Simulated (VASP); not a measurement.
# TiSi2 under strain, part 4 of 4

Aim: follow the pressure of TiSi2 through compression, expansion and shear. All runs use PBEsol. Left out of this account: at least 1 further run (self-consistent run: a reference on another mesh). The start is a computed cell from the Materials Project.

VASP 6.6.1; PBEsol; plane waves and PAW (Ti_sv, Si).

So far, pressure (GPa): step 2 (bands, cell as listed) -2.25; step 3 (cell volume +4.0 %) -7.27; step 4 (cell volume +8.0 %) -11.3; step 5 (bands, sheared, principal strains -1.6, -0.2, +1.9 %) -1.90; step 6 (cell volume -4.0 %) 3.97.

## 7. Bands, volume times 0.92

The cell is scaled evenly once more. A prediction first. A least-squares parabola for the 4 pressures of evenly scaled cells so far, P = -2.23 -140.1 t +282 t² GPa with t = ln(V/V₁) and V₁ the volume at scale 1, gives 11.42 GPa at t = -0.0834.

Contents of INCAR:

```
SYSTEM = TiSi2
PREC = Accurate
ENCUT = 400
EDIFF = 1E-06
NELM = 100
ISMEAR = -1
SIGMA = 0.05
LREAL = .FALSE.
ALGO = Normal
GGA = PS
NBANDS = 36
LASPH = .TRUE.
LORBIT = 11
LWAVE = .FALSE.
LCHARG = .FALSE.
KPAR = 4
```

Contents of POSCAR:

```
TiSi2
1.0
    1.7167214244     -6.5740016942      0.0000000000
    1.7167214244      6.5740016942      0.0000000000
    0.0000000000      0.0000000000      3.4674483667
Ti Si
2 4
Direct
    0.8968819200      0.1031180800      0.7500000000
    0.1031180800      0.8968819200      0.2500000000
    0.5582514500      0.4417485500      0.7500000000
    0.4417485500      0.5582514500      0.2500000000
    0.2496851800      0.7503148200      0.7500000000
    0.7503148200      0.2496851800      0.2500000000
```

Contents of KPOINTS:

```
Automatic mesh
0
Gamma
9 9 9
0 0 0
```

Contents of KPOINTS_OPT:

```
Line mode
16
Line-mode
Reciprocal
  0.00000000   0.00000000   0.00000000 GAMMA
  0.26704826   0.26704826   0.00000000 X

  0.26704826   0.26704826   0.00000000 X
  0.00000000   0.50000000   0.00000000 S

  0.00000000   0.50000000   0.00000000 S
  0.00000000   0.50000000   0.50000000 R

  0.00000000   0.50000000   0.50000000 R
  0.26704826   0.26704826   0.50000000 A

  0.26704826   0.26704826   0.50000000 A
  0.00000000   0.00000000   0.50000000 Z

  0.00000000   0.00000000   0.50000000 Z
  0.00000000   0.00000000   0.00000000 GAMMA

  0.00000000   0.00000000   0.00000000 GAMMA
 -0.50000000   0.50000000   0.00000000 Y

 -0.50000000   0.50000000   0.00000000 Y
 -0.26704826   0.73295174   0.00000000 X1

 -0.26704826   0.73295174   0.00000000 X1
 -0.26704826   0.73295174   0.50000000 A1

 -0.26704826   0.73295174   0.50000000 A1
 -0.50000000   0.50000000   0.50000000 T

 -0.50000000   0.50000000   0.50000000 T
 -0.50000000   0.50000000   0.00000000 Y

  0.00000000   0.00000000   0.50000000 Z
 -0.50000000   0.50000000   0.50000000 T
```

The projector-augmented-wave data sets are Ti_sv and Si (PBE family, release 64).

Command:

```bash
> mpirun -np 4 vasp_std
```

Log:

```text
[... set-up lines as in an earlier step ...]
 entering main loop
       N       E                     dE             d eps       ncg     rms          rms(c)
DAV:   1     0.353659097920E+03    0.35366E+03   -0.15391E+04  9032   0.100E+03
DAV:   2    -0.698665457451E+01   -0.36065E+03   -0.34375E+03  9116   0.325E+02
DAV:   3    -0.445885611947E+02   -0.37602E+02   -0.36661E+02 14036   0.936E+01
DAV:   4    -0.470919764492E+02   -0.25034E+01   -0.24723E+01 12336   0.217E+01
DAV:   5    -0.471860745491E+02   -0.94098E-01   -0.94071E-01 12596   0.384E+00    0.219E+01
DAV:   6    -0.440889358973E+02    0.30971E+01   -0.16214E+01 11700   0.333E+01    0.743E+00
DAV:   7    -0.436033170623E+02    0.48562E+00   -0.39369E+00 10956   0.167E+01    0.687E+00
DAV:   8    -0.434899013186E+02    0.11342E+00   -0.44297E-01 11088   0.549E+00    0.850E-01
DAV:   9    -0.434880846130E+02    0.18167E-02   -0.55998E-02 11260   0.166E+00    0.627E-01
DAV:  10    -0.434888468806E+02   -0.76227E-03   -0.41483E-03 11916   0.450E-01    0.166E-01
DAV:  11    -0.434887995323E+02    0.47348E-04   -0.68193E-04 12604   0.214E-01    0.369E-02
DAV:  12    -0.434887860605E+02    0.13472E-04   -0.63893E-05 11876   0.620E-02    0.149E-02
DAV:  13    -0.434887880872E+02   -0.20267E-05   -0.48939E-06 11284   0.148E-02    0.471E-03
DAV:  14    -0.434887878807E+02    0.20645E-06   -0.36999E-07  5948   0.424E-03
   1 F= -.43488788E+02 E0= -.43483003E+02  d E =-.115700E-01
 Start KPOINTS_OPT (optional k-point list driver)
k-point batch [1-125\192]
       N       E                     dE             ncg
DAV:   1     0.155618680938E+05   -0.89552E+05     9008
DAV:   2    -0.295797561784E+05   -0.45142E+05     9172
DAV:   3    -0.344021012801E+05   -0.48223E+04    13952
DAV:   4    -0.347258025650E+05   -0.32370E+03    11880
DAV:   5    -0.347389631797E+05   -0.13161E+02    12080
DAV:   6    -0.347390714529E+05   -0.10827E+00    11716
DAV:   7    -0.347390745698E+05   -0.31169E-02    12240
DAV:   8    -0.347390746414E+05   -0.71545E-04    10440
DAV:   9    -0.347390746447E+05   -0.33667E-05     7560
DAV:  10    -0.347390746450E+05   -0.26698E-06     6200
k-point batch [126-192\192]
       N       E                     dE             ncg
DAV:   1     0.416120919808E+05   -0.61558E+05     4824
DAV:   2     0.172711322512E+05   -0.24341E+05     4880
DAV:   3     0.146855599514E+05   -0.25856E+04     7368
DAV:   4     0.144970868576E+05   -0.18847E+03     6556
DAV:   5     0.144899718668E+05   -0.71150E+01     6496
DAV:   6     0.144899209995E+05   -0.50867E-01     6300
DAV:   7     0.144899197049E+05   -0.12946E-02     6552
DAV:   8     0.144899196731E+05   -0.31767E-04     5740
DAV:   9     0.144899196718E+05   -0.12730E-05     4040
DAV:  10     0.144899196717E+05   -0.11461E-06     3280
```

It took 4.5 min on 4 MPI ranks of AMD EPYC 7R43, shared host; peak memory 1.6 GiB.

Parts of OUTCAR (step 7):

```text
   ENCUT  =  400.0 eV  29.40 Ry    5.42 a.u.  11.08 11.08  5.65*2*pi/ulx,y,z

   NELECT =      40.0000    total number of electrons

 E-fermi :  11.5659

 k-point     1 :       0.0000    0.0000    0.0000
  band No.  band energies     occupation
    ...
     15       8.7696      2.00000
     16       8.9052      2.00000
     17       9.1358      2.00000
     18       9.3758      2.00000
     19       9.4728      2.00000
     20      12.0493      0.00013
     21      12.4523      0.00000
     22      12.4917      0.00000
     23      12.6925      0.00000
     24      12.7619      0.00000
    ...

  Total        5.6127187      4.5252183      6.9436726      0.0000000     -0.0000000      0.0000000
  in kB      114.8984628     92.6361458    142.1445401      0.0000000     -0.0000000      0.0000000
  external PRESSURE =     116.5597162 kB  Pullay stress =       0.0000000 kB

 POSITION                                       TOTAL-FORCE (eV/Angst)
 -----------------------------------------------------------------------------------
      1.71672     -5.21820      2.60059         0.000000     -0.264963      0.000000
      1.71672      5.21820      0.86686         0.000000      0.264963      0.000000
      1.71672     -0.76589      2.60059         0.000000     -0.538497     -0.000000
      1.71672      0.76589      0.86686         0.000000      0.538497      0.000000
      1.71672      3.29114      2.60059         0.000000      0.025570      0.000000
      1.71672     -3.29114      0.86686         0.000000     -0.025570     -0.000000
 -----------------------------------------------------------------------------------
    total drift:                                0.000000     -0.000000     -0.000000

  FREE ENERGIE OF THE ION-ELECTRON SYSTEM (eV)
  ---------------------------------------------------
  free  energy   TOTEN  =       -43.4887878807 eV

  energy  without entropy=      -43.4772178328  energy(sigma->0) =      -43.48300286

[... 5 parts as in an earlier step ...]

[... 11 further parts left out ...]
```

This step gave:

- free energy (TOTEN): -43.49 eV
- energy at zero smearing: -43.48 eV
- Fermi energy: 11.57 eV
- pressure: 11.66 GPa

The electronic bands at the labelled points (eV, zero at the Fermi level; # counts the bands kept in this run):

| point | #8 | #9 | #10 | #11 | #12 | #13 | #14 | #15 |
| --- | --- | --- | --- | --- | --- | --- | --- | --- |
| Γ | -2.43 | -2.19 | -2.09 | 0.48 | 0.89 | 0.93 | 1.13 | 1.20 |
| 0.47 of the way | -2.52 | -1.65 | -1.49 | -0.63 | 0.84 | 0.95 | 1.09 | 1.20 |
| X | -1.90 | -1.23 | -0.94 | -0.83 | -0.24 | 1.41 | 1.47 | 1.73 |
| 0.53 of the way | -1.85 | -1.42 | -0.85 | -0.82 | -0.37 | 1.44 | 1.70 | 1.79 |
| S | -1.84 | -1.56 | -0.81 | -0.63 | -0.62 | 1.45 | 1.73 | 1.85 |
| 0.53 of the way | -3.79 | -2.98 | -1.96 | -1.92 | 0.96 | 1.30 | 1.89 | 2.11 |
| R | -3.36 | -3.36 | -2.66 | -2.66 | 1.92 | 1.92 | 2.08 | 2.08 |
| 0.47 of the way | -3.43 | -3.43 | -2.61 | -2.61 | 1.94 | 1.94 | 2.09 | 2.09 |
| A | -3.50 | -3.50 | -2.57 | -2.57 | 1.98 | 1.98 | 2.09 | 2.09 |
| 0.53 of the way | -3.05 | -3.05 | -1.47 | -1.47 | 0.55 | 0.55 | 1.96 | 1.96 |
| Z | -1.86 | -1.86 | -0.04 | -0.04 | 0.95 | 0.95 | 1.56 | 1.56 |
| 0.53 of the way | -2.18 | -1.99 | -0.67 | -0.35 | 0.20 | 0.38 | 1.59 | 1.96 |
| Γ | -2.43 | -2.19 | -2.09 | 0.48 | 0.89 | 0.93 | 1.13 | 1.20 |
| 0.47 of the way | -2.65 | -2.10 | -1.42 | 0.44 | 0.86 | 0.94 | 1.03 | 1.10 |
| Y | -2.72 | -1.98 | -1.32 | 0.39 | 0.67 | 0.78 | 1.00 | 1.58 |
| 0.47 of the way | -2.86 | -1.71 | -0.42 | -0.25 | 0.04 | 0.21 | 1.32 | 1.92 |
| X1 | -1.90 | -1.23 | -0.94 | -0.83 | -0.24 | 1.41 | 1.47 | 1.73 |
| 0.53 of the way | -3.27 | -3.08 | -2.10 | -1.84 | 0.96 | 1.44 | 1.88 | 2.14 |
| A1 | -3.50 | -3.50 | -2.57 | -2.57 | 1.98 | 1.98 | 2.09 | 2.09 |
| 0.53 of the way | -3.29 | -3.29 | -2.43 | -2.43 | 1.88 | 1.88 | 2.03 | 2.03 |
| T | -2.20 | -2.20 | -0.98 | -0.98 | 0.59 | 0.59 | 1.85 | 1.85 |
| 0.47 of the way | -2.20 | -2.04 | -1.24 | -0.23 | 0.46 | 0.78 | 1.16 | 1.60 |
| Y | -2.72 | -1.98 | -1.32 | 0.39 | 0.67 | 0.78 | 1.00 | 1.58 |
| jump to Z | -1.86 | -1.86 | -0.04 | -0.04 | 0.95 | 0.95 | 1.56 | 1.56 |
| 0.53 of the way | -2.35 | -2.35 | -0.60 | -0.60 | 0.71 | 0.71 | 1.84 | 1.84 |
| T | -2.20 | -2.20 | -0.98 | -0.98 | 0.59 | 0.59 | 1.85 | 1.85 |

Of the projections kept (Ti, Si), the largest for each band there, as a share of the weight inside these atoms' spheres; weight between the spheres isn't counted:

```
point       #8       #9      #10      #11      #12      #13      #14      #15
    Γ  Ti 0.82  Ti 0.59  Ti 0.52  Ti 1.00  Ti 1.00  Ti 0.99  Si 0.81  Si 0.54
    X  Ti 0.63  Ti 0.78  Ti 0.90  Ti 0.77  Ti 0.75  Ti 0.50  Ti 0.53  Ti 0.96
    S  Ti 0.68  Ti 0.66  Ti 0.91  Ti 0.53  Ti 0.88  Si 0.62  Si 0.74  Ti 0.93
    R  Si 0.57  Si 0.57  Ti 0.63  Ti 0.63  Ti 0.97  Ti 0.97  Ti 0.99  Ti 0.99
    A  Si 0.61  Si 0.61  Ti 0.64  Ti 0.64  Ti 0.97  Ti 0.97  Ti 0.99  Ti 0.99
    Z  Ti 0.85  Ti 0.85  Ti 0.76  Ti 0.76  Ti 0.50  Ti 0.50  Ti 0.60  Ti 0.60
```

Force by atom:

```csv
atom,x (eV/Å),y (eV/Å),z (eV/Å),size
Ti1,0.000,-0.265,0.000,0.265
Ti2,0.000,0.265,0.000,0.265
Si3,0.000,-0.538,0.000,0.538
Si4,0.000,0.538,0.000,0.538
Si5,0.000,0.026,0.000,0.026
Si6,0.000,-0.026,0.000,0.026
```

 The pressure is 11.66 GPa. The parabola predicted 11.42 GPa, -0.24 GPa off.

## 8. Bands, atoms displaced by up to 0.21 Å

In the first cell the atoms are moved off their sites at random; since the same shifts repeat in every cell, this is a frozen displacement of whole sublattices.

INCAR is that of step 7.

Contents of POSCAR:

```
TiSi2
1.0
    1.7651050250     -6.7592815350      0.0000000000
    1.7651050250      6.7592815350      0.0000000000
    0.0000000000      0.0000000000      3.5651739700
Ti Si
2 4
Direct
    0.8723880000      0.0864240000      0.7446370000
    0.1212880000      0.8841180000      0.2592150000
    0.5585360000      0.4374620000      0.7847900000
    0.3893480000      0.5100950000      0.2257050000
    0.2314750000      0.7591100000      0.7407230000
    0.7604170000      0.2555990000      0.2553420000
```

KPOINTS is that of step 7.

KPOINTS_OPT is that of step 7.

Command:

```bash
> mpirun -np 4 vasp_std
```

Log:

```text
[... set-up lines as in an earlier step ...]
 entering main loop
       N       E                     dE             d eps       ncg     rms          rms(c)
DAV:   1     0.349356891656E+03    0.34936E+03   -0.15419E+04 26336   0.985E+02
DAV:   2    -0.648548925123E+01   -0.35584E+03   -0.33954E+03 26624   0.319E+02
DAV:   3    -0.437283912397E+02   -0.37243E+02   -0.36329E+02 40012   0.925E+01
DAV:   4    -0.466467204476E+02   -0.29183E+01   -0.28802E+01 36484   0.229E+01
DAV:   5    -0.467646856576E+02   -0.11797E+00   -0.11793E+00 36648   0.417E+00    0.200E+01
DAV:   6    -0.436463334660E+02    0.31184E+01   -0.18653E+01 34716   0.343E+01    0.830E+00
DAV:   7    -0.431313349267E+02    0.51500E+00   -0.91360E+00 32188   0.203E+01    0.702E+00
DAV:   8    -0.428552656162E+02    0.27607E+00   -0.18788E+00 34100   0.760E+00    0.474E+00
DAV:   9    -0.427690885801E+02    0.86177E-01   -0.41314E-01 33356   0.507E+00    0.143E+00
DAV:  10    -0.427494773140E+02    0.19611E-01   -0.97711E-02 31516   0.237E+00    0.521E-01
DAV:  11    -0.427500473603E+02   -0.57005E-03   -0.52024E-03 30804   0.412E-01    0.238E-01
DAV:  12    -0.427499389726E+02    0.10839E-03   -0.10834E-03 35440   0.240E-01    0.956E-02
DAV:  13    -0.427499446177E+02   -0.56451E-05   -0.14699E-04 30748   0.948E-02    0.109E-02
DAV:  14    -0.427499438514E+02    0.76635E-06   -0.55312E-06 34888   0.145E-02
   1 F= -.42749944E+02 E0= -.42742233E+02  d E =-.154217E-01
 Start KPOINTS_OPT (optional k-point list driver)
k-point batch [1-192\192]
       N       E                     dE             ncg
DAV:   1     0.272596121515E+05   -0.15733E+06    13856
DAV:   2    -0.409459358195E+05   -0.68206E+05    14040
DAV:   3    -0.482186689757E+05   -0.72727E+04    20956
DAV:   4    -0.488290196459E+05   -0.61035E+03    18864
DAV:   5    -0.488558378566E+05   -0.26818E+02    18360
DAV:   6    -0.488560332238E+05   -0.19537E+00    18304
DAV:   7    -0.488560377849E+05   -0.45611E-02    18516
DAV:   8    -0.488560378643E+05   -0.79394E-04    16672
DAV:   9    -0.488560378676E+05   -0.33130E-05    11096
DAV:  10    -0.488560378680E+05   -0.35010E-06     9272
```

It took 8.5 min on 4 MPI ranks; peak memory 3.9 GiB; 27 min of CPU time.

Parts of OUTCAR (step 8):

```text
   NELECT =      40.0000    total number of electrons

 E-fermi :  10.3116

 k-point     1 :       0.0000    0.0000    0.0000
  band No.  band energies     occupation
    ...
     15       7.5065      2.00000
     16       8.2457      2.00000
     17       8.2705      2.00000
     18       8.5684      2.00000
     19       8.9238      2.00000
     20      10.9300      0.00001
     21      11.0315      0.00000
     22      11.1368      0.00000
     23      11.3850      0.00000
     24      11.5336      0.00000
    ...

  Total       -1.1865935      3.7643801      1.8005214     -0.4272922      0.1915834      0.1946522
  in kB      -22.3475926     70.8960828     33.9099428     -8.0473653      3.6081665      3.6659636
  external PRESSURE =      27.4861443 kB  Pullay stress =       0.0000000 kB

 POSITION                                       TOTAL-FORCE (eV/Angst)
 -----------------------------------------------------------------------------------
      1.69240     -5.31255      2.65476        -0.472460     -0.999623     -0.321285
      1.77465      5.15618      0.92415        -0.251251      4.246017     -0.062811
      1.75804     -0.81837      2.79791         0.019656     -0.173378     -1.779133
      1.58761      0.81616      0.80468         0.918942      0.226234      1.689246
      1.74849      3.56643      2.64081         0.161210     -2.821091      0.809161
      1.79337     -3.41221      0.91034        -0.376097     -0.478160     -0.335179
 -----------------------------------------------------------------------------------
    total drift:                                0.000263     -0.000289     -0.000159

  FREE ENERGIE OF THE ION-ELECTRON SYSTEM (eV)
  ---------------------------------------------------
  free  energy   TOTEN  =       -42.7499438514 eV

  energy  without entropy=      -42.7345221747  energy(sigma->0) =      -42.74223301

[... 5 parts as in an earlier step ...]

[... 12 further parts left out ...]
```

This step gave:

- irreducible k-points: 365
- symmetry operations: 1
- free energy (TOTEN): -42.75 eV
- energy at zero smearing: -42.74 eV
- Fermi energy: 10.31 eV
- pressure: 2.749 GPa

The electronic bands at the labelled points (eV, zero at the Fermi level; # counts the bands kept in this run):

```
          point     #9    #10    #11    #12    #13   #14   #15   #16
              Γ  -2.04  -1.74  -1.39   0.62   0.72  0.83  1.07  1.22
0.47 of the way  -2.03  -1.55  -1.23  -0.51   0.48  0.80  1.23  1.44
              X  -1.85  -1.08  -0.93  -0.76  -0.14  1.37  1.56  1.74
0.53 of the way  -1.74  -1.34  -1.01  -0.73  -0.21  1.28  1.60  1.79
              S  -1.90  -1.63  -1.02  -0.68  -0.28  1.21  1.63  1.82
0.53 of the way  -3.30  -2.39  -1.82  -1.55   0.79  1.47  1.75  1.98
              R  -3.13  -2.76  -2.15  -2.13   1.71  1.78  1.96  2.03
0.53 of the way  -3.21  -2.82  -2.19  -2.04   1.72  1.79  1.96  2.03
              A  -3.30  -2.91  -2.23  -2.02   1.73  1.77  1.88  1.99
0.53 of the way  -2.83  -2.29  -1.32  -1.14   0.51  0.87  1.66  1.84
              Z  -1.53  -1.42  -0.36   0.38   0.41  0.59  1.48  1.54
0.53 of the way  -1.78  -1.72  -0.31  -0.19   0.16  0.38  1.24  1.78
              Γ  -2.04  -1.74  -1.39   0.62   0.72  0.83  1.07  1.22
0.47 of the way  -2.09  -1.63  -0.96   0.62   0.72  0.91  1.05  1.30
              Y  -2.13  -1.56  -0.83   0.59   0.78  0.85  1.01  1.76
0.47 of the way  -2.34  -1.41  -0.26  -0.01   0.21  0.46  0.99  1.63
             X1  -1.85  -1.08  -0.93  -0.76  -0.14  1.37  1.56  1.74
0.47 of the way  -2.84  -2.46  -1.66  -1.33   0.56  1.49  1.74  1.96
             A1  -3.30  -2.91  -2.23  -2.02   1.73  1.77  1.88  1.99
0.47 of the way  -2.81  -2.62  -2.28  -1.95   1.43  1.58  1.69  1.86
              T  -2.09  -1.76  -1.00  -0.46   0.06  0.19  1.56  1.74
0.47 of the way  -1.83  -1.69  -0.89  -0.45   0.51  0.69  1.09  1.64
              Y  -2.13  -1.56  -0.83   0.59   0.78  0.85  1.01  1.76
      jump to Z  -1.53  -1.42  -0.36   0.38   0.41  0.59  1.48  1.54
0.47 of the way  -1.92  -1.78  -0.66  -0.06   0.22  0.34  1.55  1.71
              T  -2.09  -1.76  -1.00  -0.46   0.06  0.19  1.56  1.74
```

Of the projections kept (Ti, Si), the largest for each band there, as a share of the weight inside these atoms' spheres; weight between the spheres isn't counted:

```csv
point,#9,#10,#11,#12,#13,#14,#15,#16
Γ,Si 0.57,Ti 0.55,Ti 0.52,Ti 0.94,Ti 0.97,Ti 0.99,Ti 0.60,Si 0.64
X,Ti 0.62,Ti 0.76,Ti 0.83,Ti 0.83,Ti 0.80,Ti 0.52,Ti 0.61,Ti 0.94
S,Ti 0.62,Ti 0.67,Ti 0.68,Ti 0.87,Ti 0.80,Si 0.56,Si 0.60,Ti 0.94
R,Si 0.57,Si 0.56,Ti 0.64,Ti 0.67,Ti 0.94,Ti 0.96,Ti 0.98,Ti 0.93
A,Si 0.61,Si 0.59,Ti 0.62,Ti 0.66,Ti 0.97,Ti 0.81,Ti 0.88,Ti 0.97
Z,Ti 0.79,Ti 0.81,Ti 0.74,Ti 0.62,Ti 0.85,Ti 0.73,Ti 0.60,Ti 0.93
```

Force by atom:

```csv
atom,x (eV/Å),y (eV/Å),z (eV/Å),size
Ti1,-0.47,-1.00,-0.32,1.15
Ti2,-0.25,4.25,-0.06,4.25
Si3,0.02,-0.17,-1.78,1.79
Si4,0.92,0.23,1.69,1.94
Si5,0.16,-2.82,0.81,2.94
Si6,-0.38,-0.48,-0.34,0.69
```

 The pressure is 2.75 GPa, and the symmetry operations fall from 8 to 1.

## 9. The runs together

| cell | mesh | pressure (GPa) | gap (eV) |
| --- | --- | --- | --- |
| cell as listed | 9×9×9 | -2.25 | none |
| volume times 1.04 | 9×9×9 | -7.27 | none |
| volume times 1.08 | 9×9×9 | -11.35 | none |
| sheared, principal strains -1.6, -0.2, +1.9 % | 9×9×9 | -1.90 | none |
| volume times 0.96 | 9×9×9 | 3.97 | none |
| volume times 0.92 | 9×9×9 | 11.66 | none |
| atoms displaced by up to 0.21 Å | 9×9×9 | 2.75 | none |

## 10. What came out

| Quantity | Value |
| --- | --- |
| pressure, cell as listed | -2.25 GPa |
| pressure, volume times 1.04 | -7.27 GPa |
| pressure, volume times 1.08 | -11.3 GPa |
| pressure, sheared, principal strains -1.6, -0.2, +1.9 % | -1.90 GPa |
| pressure, volume times 0.96 | 3.97 GPa |
| pressure, volume times 0.92 | 11.7 GPa |
| pressure, atoms displaced by up to 0.21 Å | 2.75 GPa |
| bulk modulus at the listed volume, shape and positions held | 141 GPa |

The slope of pressure against ln V at the listed volume gives a bulk modulus of 141 GPa at fixed shape and positions, above that of a cell free to relax. The atoms were not relaxed in the changed cells.

[Lines on the potential files, build, host, timing and source positions are cut from VASP's logs without a mark.]

[Logs are printed without paths, hosts, clocks, repeated set-up lines and the standing remarks that a program may print on its own settings, such as how far it seeks lower states.]

[Hosts, paths, dates, database ids (printed as entryN), source tags and the programs' standing remarks are cut or masked in the printed files.]

[A measured line is paired with the nearest computed mode of its activity, which favours agreement.]

[In band tables of VASP the shares of atoms and orbitals are scaled to a sum of 1 inside the atoms' spheres.]
